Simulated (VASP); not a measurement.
# Na2S (Fm-3m) in VASP: notebook, part 4 of 8

VASP 6.6.1.

## 26. Equation of state, PBE, 22.68 Å³/atom

INCAR

```
PREC = Accurate
ENCUT = 400
EDIFF = 1E-6
ISMEAR = 0
SIGMA = 0.05
LREAL = F
LASPH = T
NELM = 100
ALGO = Normal
ISIF = 2
LWAVE = F
LCHARG = F
GGA = PE
ADDGRID = F
```

KPOINTS

```
regular mesh
0
Gamma
  5 5 5
```

POSCAR

```
Na2S
1.0
    0.0000000000      3.2404320826      3.2404320826
    3.2404320826      0.0000000000      3.2404320826
    3.2404320826      3.2404320826      0.0000000000
S Na
1 2
Direct
    0.0000000000      0.0000000000      0.0000000000
    0.7500000000      0.7500000000      0.7500000000
    0.2500000000      0.2500000000      0.2500000000
```

On the command line:

```bash
cat potpaw_PBE.64/S/POTCAR potpaw_PBE.64/Na_pv/POTCAR > POTCAR
mpirun -np 1 vasp_std > vasp.out
```

It took 5.1 s on 1 thread of Intel Xeon Platinum 8488C (Sapphire Rapids), shared host; peak memory 0.15 GiB.

These settings aren't checked as converged: the numbers below hold their error.

Results:

```yaml
Free_energy: -9.9643 eV
Pressure: 1.0 GPa
Band_gap_on_the_k_mesh: 2.58 eV, direct
```

## 27. Equation of state, PBE, 24.09 Å³/atom

INCAR is that of step 26.

KPOINTS is that of step 26.

POSCAR

```
Na2S
1.0
    0.0000000000      3.3059129991      3.3059129991
    3.3059129991      0.0000000000      3.3059129991
    3.3059129991      3.3059129991      0.0000000000
S Na
1 2
Direct
    0.0000000000      0.0000000000      0.0000000000
    0.7500000000      0.7500000000      0.7500000000
    0.2500000000      0.2500000000      0.2500000000
```

Potentials or basis: VASP PAW PBE potentials, release 64 (S, Na_pv).

On the command line:

```bash
cat potpaw_PBE.64/S/POTCAR potpaw_PBE.64/Na_pv/POTCAR > POTCAR
mpirun -np 1 vasp_std > vasp.out
```

Wall time 5 s (1 thread of Intel Xeon Platinum 8488C (Sapphire Rapids), shared host); peak memory 0.15 GiB.

The run converged, but some of its settings lie outside the range that counts as converged, so its numbers aren't taken as properties of the crystal.

What came out:

| Property | Result |
| --- | --- |
| Free energy | -9.9731 eV |
| Pressure | -0.7 GPa |
| Band gap on the k mesh | 2.38 eV, direct |

## 28. Equation of state, PBE, 22.68 Å³/atom

Edit INCAR of step 27 so:

```diff
@@ -1,3 +1,3 @@
 PREC = Accurate
-ENCUT = 400
+ENCUT = 220
 EDIFF = 1E-6
```

KPOINTS

```
regular mesh
0
Gamma
  7 7 7
```

POSCAR

```
Na2S
1.0
    0.0000000000      3.2404320826      3.2404320826
    3.2404320826      0.0000000000      3.2404320826
    3.2404320826      3.2404320826      0.0000000000
S Na
1 2
Direct
    0.0000000000      0.0000000000      0.0000000000
    0.7500000000      0.7500000000      0.7500000000
    0.2500000000      0.2500000000      0.2500000000
```

On the command line:

```bash
cat potpaw_PBE.64/S/POTCAR potpaw_PBE.64/Na_pv/POTCAR > POTCAR
mpirun -np 1 vasp_std > vasp.out
```

Wall time 3.8 s (1 thread of Intel Xeon Platinum 8488C (Sapphire Rapids), shared host); peak memory 0.13 GiB.

The run converged, but a check on its numbers failed (symmetry, net force, bounds or a known fault of this set-up), so they aren't taken as properties of the crystal.

Caveat: the cutoff lies under the usual one of these potentials, so the numbers hold a large basis-set error.

## 29. Equation of state, PBE, 24.09 Å³/atom

INCAR is that of step 28.

KPOINTS is that of step 28.

POSCAR

```
Na2S
1.0
    0.0000000000      3.3059129991      3.3059129991
    3.3059129991      0.0000000000      3.3059129991
    3.3059129991      3.3059129991      0.0000000000
S Na
1 2
Direct
    0.0000000000      0.0000000000      0.0000000000
    0.7500000000      0.7500000000      0.7500000000
    0.2500000000      0.2500000000      0.2500000000
```

On the command line:

```bash
cat potpaw_PBE.64/S/POTCAR potpaw_PBE.64/Na_pv/POTCAR > POTCAR
mpirun -np 1 vasp_std > vasp.out
```

Run time: 4.1 s. Hardware: 1 thread of Intel Xeon Platinum 8488C (Sapphire Rapids), shared host; peak memory 0.13 GiB.

The run converged, but a check on its numbers failed (symmetry, net force, bounds or a known fault of this set-up), so they aren't taken as properties of the crystal.

Caveat: the cutoff lies under the usual one of these potentials, so the numbers hold a large basis-set error.

## 30. Equation of state, PBE, 22.68 Å³/atom

Edit INCAR of step 29 so:

```diff
@@ -1,3 +1,3 @@
 PREC = Accurate
-ENCUT = 220
+ENCUT = 460
 EDIFF = 1E-6
```

KPOINTS

```
regular mesh
0
Gamma
  5 5 5
```

POSCAR

```
Na2S
1.0
    0.0000000000      3.2404320826      3.2404320826
    3.2404320826      0.0000000000      3.2404320826
    3.2404320826      3.2404320826      0.0000000000
S Na
1 2
Direct
    0.0000000000      0.0000000000      0.0000000000
    0.7500000000      0.7500000000      0.7500000000
    0.2500000000      0.2500000000      0.2500000000
```

Potentials or basis: VASP PAW PBE potentials, release 64 (S, Na_pv).

On the command line:

```bash
cat potpaw_PBE.64/S/POTCAR potpaw_PBE.64/Na_pv/POTCAR > POTCAR
mpirun -np 1 vasp_std > vasp.out
```

Wall time 4.6 s (1 thread of Intel Xeon Platinum 8488C (Sapphire Rapids), shared host); peak memory 0.16 GiB.

These settings aren't checked as converged: the numbers below hold their error.

What came out:

```yaml
Free_energy: -9.9644 eV
Pressure: 1.2 GPa
Band_gap_on_the_k_mesh: 2.58 eV, direct
```

## 31. Equation of state, PBE, 24.09 Å³/atom

INCAR is that of step 30.

KPOINTS is that of step 30.

POSCAR

```
Na2S
1.0
    0.0000000000      3.3059129991      3.3059129991
    3.3059129991      0.0000000000      3.3059129991
    3.3059129991      3.3059129991      0.0000000000
S Na
1 2
Direct
    0.0000000000      0.0000000000      0.0000000000
    0.7500000000      0.7500000000      0.7500000000
    0.2500000000      0.2500000000      0.2500000000
```

On the command line:

```bash
cat potpaw_PBE.64/S/POTCAR potpaw_PBE.64/Na_pv/POTCAR > POTCAR
mpirun -np 1 vasp_std > vasp.out
```

It took 6.7 s on 1 thread of Intel Xeon Platinum 8488C (Sapphire Rapids), shared host; peak memory 0.19 GiB.

These settings aren't checked as converged: the numbers below hold their error.

Results:

| Item | Value |
| --- | --- |
| Free energy | -9.9735 eV |
| Pressure | -0.6 GPa |
| Band gap on the k mesh | 2.38 eV, direct |

## 32. Equation of state, PBE, 22.68 Å³/atom

Edit INCAR of step 31 so:

```diff
@@ -1,3 +1,3 @@
 PREC = Accurate
-ENCUT = 460
+ENCUT = 340
 EDIFF = 1E-6
```

KPOINTS

```
regular mesh
0
Gamma
  6 6 6
```

POSCAR

```
Na2S
1.0
    0.0000000000      3.2404320826      3.2404320826
    3.2404320826      0.0000000000      3.2404320826
    3.2404320826      3.2404320826      0.0000000000
S Na
1 2
Direct
    0.0000000000      0.0000000000      0.0000000000
    0.7500000000      0.7500000000      0.7500000000
    0.2500000000      0.2500000000      0.2500000000
```

On the command line:

```bash
cat potpaw_PBE.64/S/POTCAR potpaw_PBE.64/Na_pv/POTCAR > POTCAR
mpirun -np 1 vasp_std > vasp.out
```

Run time: 5.7 s. Hardware: 1 thread of Intel Xeon Platinum 8488C (Sapphire Rapids), shared host; peak memory 0.14 GiB.

The run converged, but some of its settings lie outside the range that counts as converged, so its numbers aren't taken as properties of the crystal.

Results:

```yaml
Free_energy: -9.9650 eV
Pressure: 1.2 GPa
Band_gap_on_the_k_mesh: 2.58 eV, direct
```

## 33. Equation of state, PBE, 24.09 Å³/atom

INCAR is that of step 32.

KPOINTS is that of step 32.

POSCAR

```
Na2S
1.0
    0.0000000000      3.3059129991      3.3059129991
    3.3059129991      0.0000000000      3.3059129991
    3.3059129991      3.3059129991      0.0000000000
S Na
1 2
Direct
    0.0000000000      0.0000000000      0.0000000000
    0.7500000000      0.7500000000      0.7500000000
    0.2500000000      0.2500000000      0.2500000000
```

Potentials or basis: VASP PAW PBE potentials, release 64 (S, Na_pv).

On the command line:

```bash
cat potpaw_PBE.64/S/POTCAR potpaw_PBE.64/Na_pv/POTCAR > POTCAR
mpirun -np 1 vasp_std > vasp.out
```

Run time: 5.7 s. Hardware: 1 thread of Intel Xeon Platinum 8488C (Sapphire Rapids), shared host; peak memory 0.14 GiB.

These settings aren't checked as converged: the numbers below hold their error.

What came out:

```
Free energy            : -9.9742 eV
Pressure               : -0.6 GPa
Band gap on the k mesh : 2.38 eV, direct
```

## 34. Equation of state, PBE, 22.68 Å³/atom

Edit INCAR of step 33 so:

```diff
@@ -1,3 +1,3 @@
 PREC = Accurate
-ENCUT = 340
+ENCUT = 520
 EDIFF = 1E-6
```

KPOINTS

```
regular mesh
0
Gamma
  5 5 5
```

POSCAR

```
Na2S
1.0
    0.0000000000      3.2404320826      3.2404320826
    3.2404320826      0.0000000000      3.2404320826
    3.2404320826      3.2404320826      0.0000000000
S Na
1 2
Direct
    0.0000000000      0.0000000000      0.0000000000
    0.7500000000      0.7500000000      0.7500000000
    0.2500000000      0.2500000000      0.2500000000
```

On the command line:

```bash
cat potpaw_PBE.64/S/POTCAR potpaw_PBE.64/Na_pv/POTCAR > POTCAR
mpirun -np 1 vasp_std > vasp.out
```

Run time: 6.6 s. Hardware: 1 thread of Intel Xeon Platinum 8488C (Sapphire Rapids), shared host; peak memory 0.19 GiB.

The run converged, but some of its settings lie outside the range that counts as converged, so its numbers aren't taken as properties of the crystal.

Results:

| Property | Result |
| --- | --- |
| Free energy | -9.9646 eV |
| Pressure | 1.2 GPa |
| Band gap on the k mesh | 2.58 eV, direct |

## 35. Equation of state, PBE, 24.09 Å³/atom

INCAR is that of step 34.

KPOINTS is that of step 34.

POSCAR

```
Na2S
1.0
    0.0000000000      3.3059129991      3.3059129991
    3.3059129991      0.0000000000      3.3059129991
    3.3059129991      3.3059129991      0.0000000000
S Na
1 2
Direct
    0.0000000000      0.0000000000      0.0000000000
    0.7500000000      0.7500000000      0.7500000000
    0.2500000000      0.2500000000      0.2500000000
```

On the command line:

```bash
cat potpaw_PBE.64/S/POTCAR potpaw_PBE.64/Na_pv/POTCAR > POTCAR
mpirun -np 1 vasp_std > vasp.out
```

Run time: 7.3 s. Hardware: 1 thread of Intel Xeon Platinum 8488C (Sapphire Rapids), shared host; peak memory 0.19 GiB.

The run converged, but some of its settings lie outside the range that counts as converged, so its numbers aren't taken as properties of the crystal.

Results:

| Quantity | Value |
| --- | --- |
| Free energy | -9.9736 eV |
| Pressure | -0.5 GPa |
| Band gap on the k mesh | 2.38 eV, direct |

## 36. Equation of state, PBE, 22.68 Å³/atom

Edit INCAR of step 35 so:

```diff
@@ -1,3 +1,3 @@
 PREC = Accurate
-ENCUT = 520
+ENCUT = 400
 EDIFF = 1E-6
```

KPOINTS

```
regular mesh
0
Gamma
  6 6 6
```

POSCAR

```
Na2S
1.0
    0.0000000000      3.2404320826      3.2404320826
    3.2404320826      0.0000000000      3.2404320826
    3.2404320826      3.2404320826      0.0000000000
S Na
1 2
Direct
    0.0000000000      0.0000000000      0.0000000000
    0.7500000000      0.7500000000      0.7500000000
    0.2500000000      0.2500000000      0.2500000000
```

Potentials or basis: VASP PAW PBE potentials, release 64 (S, Na_pv).

On the command line:

```bash
cat potpaw_PBE.64/S/POTCAR potpaw_PBE.64/Na_pv/POTCAR > POTCAR
mpirun -np 1 vasp_std > vasp.out
```

Run time: 7.3 s. Hardware: 1 thread of Intel Xeon Platinum 8488C (Sapphire Rapids), shared host; peak memory 0.15 GiB.

The run converged, but some of its settings lie outside the range that counts as converged, so its numbers aren't taken as properties of the crystal.

What came out:

```yaml
Free_energy: -9.9648 eV
Pressure: 1.1 GPa
Band_gap_on_the_k_mesh: 2.58 eV, direct
```

## 37. Equation of state, PBE, 24.09 Å³/atom

INCAR is that of step 36.

KPOINTS is that of step 36.

POSCAR

```
Na2S
1.0
    0.0000000000      3.3059129991      3.3059129991
    3.3059129991      0.0000000000      3.3059129991
    3.3059129991      3.3059129991      0.0000000000
S Na
1 2
Direct
    0.0000000000      0.0000000000      0.0000000000
    0.7500000000      0.7500000000      0.7500000000
    0.2500000000      0.2500000000      0.2500000000
```

On the command line:

```bash
cat potpaw_PBE.64/S/POTCAR potpaw_PBE.64/Na_pv/POTCAR > POTCAR
mpirun -np 1 vasp_std > vasp.out
```

It took 7.3 s on 1 thread of Intel Xeon Platinum 8488C (Sapphire Rapids), shared host; peak memory 0.15 GiB.

The run converged, but some of its settings lie outside the range that counts as converged, so its numbers aren't taken as properties of the crystal.

Results:

```
Free energy            : -9.9737 eV
Pressure               : -0.7 GPa
Band gap on the k mesh : 2.38 eV, direct
```

## 38. Equation of state, PBE, 22.68 Å³/atom

Edit INCAR of step 37 so:

```diff
@@ -1,3 +1,3 @@
 PREC = Accurate
-ENCUT = 400
+ENCUT = 650
 EDIFF = 1E-6
```

KPOINTS

```
regular mesh
0
Gamma
  5 5 5
```

POSCAR

```
Na2S
1.0
    0.0000000000      3.2404320826      3.2404320826
    3.2404320826      0.0000000000      3.2404320826
    3.2404320826      3.2404320826      0.0000000000
S Na
1 2
Direct
    0.0000000000      0.0000000000      0.0000000000
    0.7500000000      0.7500000000      0.7500000000
    0.2500000000      0.2500000000      0.2500000000
```

On the command line:

```bash
cat potpaw_PBE.64/S/POTCAR potpaw_PBE.64/Na_pv/POTCAR > POTCAR
mpirun -np 1 vasp_std > vasp.out
```

It took 11 s on 1 thread of Intel Xeon Platinum 8488C (Sapphire Rapids), shared host; peak memory 0.22 GiB.

The run converged, but some of its settings lie outside the range that counts as converged, so its numbers aren't taken as properties of the crystal.

Results:

| Quantity | Value |
| --- | --- |
| Free energy | -9.9647 eV |
| Pressure | 1.3 GPa |
| Band gap on the k mesh | 2.58 eV, direct |

## 39. Equation of state, PBE, 24.09 Å³/atom

INCAR is that of step 38.

KPOINTS is that of step 38.

POSCAR

```
Na2S
1.0
    0.0000000000      3.3059129991      3.3059129991
    3.3059129991      0.0000000000      3.3059129991
    3.3059129991      3.3059129991      0.0000000000
S Na
1 2
Direct
    0.0000000000      0.0000000000      0.0000000000
    0.7500000000      0.7500000000      0.7500000000
    0.2500000000      0.2500000000      0.2500000000
```

Potentials or basis: VASP PAW PBE potentials, release 64 (S, Na_pv).

On the command line:

```bash
cat potpaw_PBE.64/S/POTCAR potpaw_PBE.64/Na_pv/POTCAR > POTCAR
mpirun -np 1 vasp_std > vasp.out
```

It took 12 s on 1 thread of Intel Xeon Platinum 8488C (Sapphire Rapids), shared host; peak memory 0.22 GiB.

These settings aren't checked as converged: the numbers below hold their error.

Results:

```yaml
Free_energy: -9.9737 eV
Pressure: -0.5 GPa
Band_gap_on_the_k_mesh: 2.38 eV, direct
```

## 40. Equation of state, PBE, 22.68 Å³/atom

Edit INCAR of step 39 so:

```diff
@@ -1,3 +1,3 @@
 PREC = Accurate
-ENCUT = 650
+ENCUT = 460
 EDIFF = 1E-6
```

KPOINTS

```
regular mesh
0
Gamma
  6 6 6
```

POSCAR

```
Na2S
1.0
    0.0000000000      3.2404320826      3.2404320826
    3.2404320826      0.0000000000      3.2404320826
    3.2404320826      3.2404320826      0.0000000000
S Na
1 2
Direct
    0.0000000000      0.0000000000      0.0000000000
    0.7500000000      0.7500000000      0.7500000000
    0.2500000000      0.2500000000      0.2500000000
```

On the command line:

```bash
cat potpaw_PBE.64/S/POTCAR potpaw_PBE.64/Na_pv/POTCAR > POTCAR
mpirun -np 1 vasp_std > vasp.out
```

Wall time 6.2 s (1 thread of Intel Xeon Platinum 8488C (Sapphire Rapids), shared host); peak memory 0.16 GiB.

The run converged, but some of its settings lie outside the range that counts as converged, so its numbers aren't taken as properties of the crystal.

What came out:

- Free energy: -9.9649 eV
- Pressure: 1.2 GPa
- Band gap on the k mesh: 2.58 eV, direct

## 41. Equation of state, PBE, 24.09 Å³/atom

INCAR is that of step 40.

KPOINTS is that of step 40.

POSCAR

```
Na2S
1.0
    0.0000000000      3.3059129991      3.3059129991
    3.3059129991      0.0000000000      3.3059129991
    3.3059129991      3.3059129991      0.0000000000
S Na
1 2
Direct
    0.0000000000      0.0000000000      0.0000000000
    0.7500000000      0.7500000000      0.7500000000
    0.2500000000      0.2500000000      0.2500000000
```

On the command line:

```bash
cat potpaw_PBE.64/S/POTCAR potpaw_PBE.64/Na_pv/POTCAR > POTCAR
mpirun -np 1 vasp_std > vasp.out
```

Wall time 8.7 s (1 thread of Intel Xeon Platinum 8488C (Sapphire Rapids), shared host); peak memory 0.19 GiB.

These settings aren't checked as converged: the numbers below hold their error.

Results:

- Free energy: -9.9739 eV
- Pressure: -0.6 GPa
- Band gap on the k mesh: 2.38 eV, direct

## 42. Equation of state, PBE, 22.68 Å³/atom

Edit INCAR of step 41 so:

```diff
@@ -4,3 +4,3 @@
 ISMEAR = 0
-SIGMA = 0.05
+SIGMA = 0.5
 LREAL = F
```

KPOINTS is that of step 41.

POSCAR

```
Na2S
1.0
    0.0000000000      3.2404320826      3.2404320826
    3.2404320826      0.0000000000      3.2404320826
    3.2404320826      3.2404320826      0.0000000000
S Na
1 2
Direct
    0.0000000000      0.0000000000      0.0000000000
    0.7500000000      0.7500000000      0.7500000000
    0.2500000000      0.2500000000      0.2500000000
```

Potentials or basis: VASP PAW PBE potentials, release 64 (S, Na_pv).

On the command line:

```bash
cat potpaw_PBE.64/S/POTCAR potpaw_PBE.64/Na_pv/POTCAR > POTCAR
mpirun -np 1 vasp_std > vasp.out
```

It took 6.2 s on 1 thread of Intel Xeon Platinum 8488C (Sapphire Rapids), shared host; peak memory 0.16 GiB.

The run converged, but some of its settings lie outside the range that counts as converged, so its numbers aren't taken as properties of the crystal.

What came out:

```yaml
Free_energy: -9.9649 eV
Pressure: 1.2 GPa
Band_gap_on_the_k_mesh: 2.58 eV, direct
```

## 43. Equation of state, PBE, 24.09 Å³/atom

INCAR is that of step 42.

KPOINTS is that of step 42.

POSCAR

```
Na2S
1.0
    0.0000000000      3.3059129991      3.3059129991
    3.3059129991      0.0000000000      3.3059129991
    3.3059129991      3.3059129991      0.0000000000
S Na
1 2
Direct
    0.0000000000      0.0000000000      0.0000000000
    0.7500000000      0.7500000000      0.7500000000
    0.2500000000      0.2500000000      0.2500000000
```

On the command line:

```bash
cat potpaw_PBE.64/S/POTCAR potpaw_PBE.64/Na_pv/POTCAR > POTCAR
mpirun -np 1 vasp_std > vasp.out
```

Run time: 9.3 s. Hardware: 1 thread of Intel Xeon Platinum 8488C (Sapphire Rapids), shared host; peak memory 0.19 GiB.

These settings aren't checked as converged: the numbers below hold their error.

Results:

```
Free energy            : -9.9739 eV
Pressure               : -0.6 GPa
Band gap on the k mesh : 2.38 eV, direct
```

## 44. Equation of state, PBE, 22.68 Å³/atom

Edit INCAR of step 43 so:

```diff
@@ -4,3 +4,3 @@
 ISMEAR = 0
-SIGMA = 0.5
+SIGMA = 0.2
 LREAL = F
```

KPOINTS is that of step 43.

POSCAR

```
Na2S
1.0
    0.0000000000      3.2404320826      3.2404320826
    3.2404320826      0.0000000000      3.2404320826
    3.2404320826      3.2404320826      0.0000000000
S Na
1 2
Direct
    0.0000000000      0.0000000000      0.0000000000
    0.7500000000      0.7500000000      0.7500000000
    0.2500000000      0.2500000000      0.2500000000
```

On the command line:

```bash
cat potpaw_PBE.64/S/POTCAR potpaw_PBE.64/Na_pv/POTCAR > POTCAR
mpirun -np 1 vasp_std > vasp.out
```

Wall time 6.4 s (1 thread of Intel Xeon Platinum 8488C (Sapphire Rapids), shared host); peak memory 0.16 GiB.

These settings aren't checked as converged: the numbers below hold their error.

Results:

```yaml
Free_energy: -9.9649 eV
Pressure: 1.2 GPa
Band_gap_on_the_k_mesh: 2.58 eV, direct
```

## 45. Equation of state, PBE, 24.09 Å³/atom

INCAR is that of step 44.

KPOINTS is that of step 44.

POSCAR

```
Na2S
1.0
    0.0000000000      3.3059129991      3.3059129991
    3.3059129991      0.0000000000      3.3059129991
    3.3059129991      3.3059129991      0.0000000000
S Na
1 2
Direct
    0.0000000000      0.0000000000      0.0000000000
    0.7500000000      0.7500000000      0.7500000000
    0.2500000000      0.2500000000      0.2500000000
```

Potentials or basis: VASP PAW PBE potentials, release 64 (S, Na_pv).

On the command line:

```bash
cat potpaw_PBE.64/S/POTCAR potpaw_PBE.64/Na_pv/POTCAR > POTCAR
mpirun -np 1 vasp_std > vasp.out
```

It took 9.4 s on 1 thread of Intel Xeon Platinum 8488C (Sapphire Rapids), shared host; peak memory 0.19 GiB.

These settings aren't checked as converged: the numbers below hold their error.

What came out:

* Free energy: -9.9739 eV
* Pressure: -0.6 GPa
* Band gap on the k mesh: 2.38 eV, direct

## 46. Equation of state, PBE, 22.68 Å³/atom

Edit INCAR of step 45 so:

```diff
@@ -4,3 +4,3 @@
 ISMEAR = 0
-SIGMA = 0.2
+SIGMA = 0.1
 LREAL = F
```

KPOINTS is that of step 45.

POSCAR

```
Na2S
1.0
    0.0000000000      3.2404320826      3.2404320826
    3.2404320826      0.0000000000      3.2404320826
    3.2404320826      3.2404320826      0.0000000000
S Na
1 2
Direct
    0.0000000000      0.0000000000      0.0000000000
    0.7500000000      0.7500000000      0.7500000000
    0.2500000000      0.2500000000      0.2500000000
```

On the command line:

```bash
cat potpaw_PBE.64/S/POTCAR potpaw_PBE.64/Na_pv/POTCAR > POTCAR
mpirun -np 1 vasp_std > vasp.out
```

Run time: 6.7 s. Hardware: 1 thread of Intel Xeon Platinum 8488C (Sapphire Rapids), shared host; peak memory 0.16 GiB.

The run converged, but some of its settings lie outside the range that counts as converged, so its numbers aren't taken as properties of the crystal.

What came out:

```
Free energy            : -9.9649 eV
Pressure               : 1.2 GPa
Band gap on the k mesh : 2.58 eV, direct
```

(Part 4 of 8 ends here.)
